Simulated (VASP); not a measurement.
## LuSi2: equation of state with PBE

LuSi2:

```
Lu Si
1.0
     3.75000    0.00000    0.00000
    -1.87500    3.24760    0.00000
     0.00000    0.00000    4.05000
Lu Si
1 2
Direct
  0.00000 0.00000 0.00000
  0.66667 0.33333 0.50000
  0.33333 0.66667 0.50000
```

* Program: VASP 6.6.1
* Task: equation of state
* Functional: PBE
* Potentials or basis: VASP PAW PBE potentials, release 64 (Lu, Si)
* Cutoff: 520 eV
* k mesh: 8 × 8 × 7
* Occupations: fermi-dirac, width 0.05 eV
* Spin: no spin polarisation
* Further INCAR settings: ALGO = Normal; EDIFF = 1e-07; NBANDS = 24

```
Equilibrium volume                        : 18.74 Å³/atom (rough: see the caveat)
Bulk modulus at fixed shape and positions : 100 GPa (rough)
```

Energy against volume, from the lowest point:
| volume (Å³/atom) | energy (meV/atom) |
| --- | --- |
| 15.454 | 216.74 |
| 15.783 | 162.29 |
| 16.112 | 116.09 |
| 16.441 | 77.41 |
| 16.770 | 45.57 |
| 17.099 | 19.96 |
| 17.427 | 0.00 |

All runs of the series together: 8.8 min on 1 thread of AMD EPYC 7R43 64-Core Processor (Zen 3), with other jobs on the host.

Caveat: the minimum lies near or beyond the end of the volumes run; the cell was scaled at fixed shape and fractional positions, which overstates the stiffness of a crystal with free parameters, most of all of layers and chains. The run has no spin-orbit coupling, so splittings on Lu are missing.
